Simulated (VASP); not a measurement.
# NbN: energy above the fitted minimum against volume, fitted and tested on a withheld row

System: NbN, 2 Nb and 2 N in the cell, space group P6_3/mmc. From the study “NbN with PBEsol: from relaxation to properties”.

Method: Birch-Murnaghan fit, PBEsol; plane waves and PAW (VASP 6.6.1). Spin-orbit coupling is left out; it would split some degenerate bands. The k-sampling is coarse for a metal, so the Fermi level, pressures and the shape of the cell carry errors. Modes at Γ alone can't show that the crystal is stable at other wave vectors. No search among competing phases was made, and a listed structure need not be the one stable at ambient conditions. All values are for a static lattice at zero temperature.

Computed values, one withheld:

```csv
volume (Å³/atom),energy above the fitted minimum (eV/atom)
9.8028,0.04512
10.011,0.01941
10.22,0.00474
10.428,0.00000
10.637,0.00418
10.846,?
11.054,0.03580
```

Q: Fit the rows given and predict the energy above the fitted minimum at volume = 10.846 Å³/atom.

**Law.** Energy against volume follows the Birch–Murnaghan form, which is a polynomial in the Eulerian strain: third order, a cubic in t = (V/10.428)^(−2/3) − 1. In symbols, E = c0 + c1 t + c2 t² + c3 t³, with energy above the fitted minimum in eV/atom.

**Fit.** Least squares on 6 rows gives c0 = -2.0222e-6, c1 = 0.0098749, c2 = 25.0626 and c3 = 4.36265.

```csv
volume (Å³/atom),t,computed,fit,computed − fit
9.8028,0.042079,0.04512,0.045115,0.000005
10.011,0.02758,0.01941,0.019426,-0.000016
10.22,0.013523,0.00474,0.004725,0.000015
10.428,0,0.00000,-0.000002,0.000002
10.637,-0.013142,0.00418,0.004187,-0.000007
11.054,-0.03812,0.03580,0.035799,0.000001
```

The slope vanishes at t = -1.97e-4, so the minimum lies at V = 10.428 × (1 + t)^(−3/2) = 10.43 Å³/atom. There B = V d²E/dV² = (4/9)(1 + t)² (d²E/dt²) / V = 342 GPa.

**Prediction.** At volume = 10.846 Å³/atom, t = -0.025861, so the law predicts 0.016429 eV/atom. The computed value is 0.01639 eV/atom, 0.000039 below the prediction. The row lies between fitted rows, so this is an interpolation. The miss is 4 times the rms residual of the fit, 0.000010.

Measured cost of this study's runs, whether or not they are used above (VASP, PBEsol, NbN, 4 atoms, cutoff 520 eV), all on 4 MPI ranks of Intel Xeon Platinum 8488C (Sapphire Rapids), shared host:

| run | k-mesh | runs | wall time |
| --- | --- | --- | --- |
| cell relaxation | 9×9×4 | 2 | 14 to 38 s each |
| SCF | 9×9×4 | 8 | 8 to 12 s each |
| SCF and bands | 9×9×4 | 1 | 29 s |
| SCF and DOS | 13×13×6 | 1 | 18 s |
| DFPT phonons | 15×15×7 | 1 | 6.8 min |

[Lines on the potential files, build, host, timing and source positions are cut from VASP's logs without a mark.]

[Logs are printed without paths, hosts, clocks, repeated set-up lines and the standing remarks that a program may print on its own settings, such as how far it seeks lower states.]

[Hosts, paths, dates, database ids (printed as entryN), source tags and the programs' standing remarks are cut or masked in the printed files.]

[A measured line is paired with the nearest computed mode of its activity, which favours agreement.]

[In band tables of VASP the shares of atoms and orbitals are scaled to a sum of 1 inside the atoms' spheres.]
